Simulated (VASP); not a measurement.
PaRh3:

```
CELL_PARAMETERS angstrom
4.03700 0.00000 0.00000
0.00000 4.03700 0.00000
0.00000 0.00000 4.03700
ATOMIC_POSITIONS crystal
Pa 0.00000 0.00000 0.00000
Rh 0.00000 0.50000 0.50000
Rh 0.50000 0.00000 0.50000
Rh 0.50000 0.50000 0.00000
```

Program: VASP 6.6.1. Alike in all runs: task single point; no spin polarisation; cell as given; k mesh 5 × 5 × 5; smearing fermi-dirac 0.1 eV.

Problem. Order these runs on this cell by their pressure, lowest first.
A. level LDA; potentials or basis VASP PAW LDA potentials, release 64 (Pa, Rh_pv); cutoff (eV) 500
B. level BLYP; potentials or basis VASP PAW PBE potentials, release 64 (Pa, Rh_pv); cutoff (eV) 500
C. level r2SCAN; potentials or basis VASP PAW PBE potentials, release 64 (Pa, Rh_pv); cutoff (eV) 800

Solution. A (-9.6 GPa), C (-0.7 GPa), B (15.0 GPa).

Caveats: the PAW data sets were made with another functional, which shifts forces and pressure a little (at least some runs); the cell stands under tension (at least some runs); the cell stands under pressure (at least some runs).

Wall time of the runs with 4 atoms in the input: LDA single point, 39 s; BLYP single point, 59 s; r2SCAN single point, 4.1 min. They ran on one MPI rank of AMD EPYC 7R13 (Zen 3). Launch command: `mpirun -np 1 vasp_std > vasp.out`. Each time covers all that its run computed. The hosts were shared, so the times are rough.
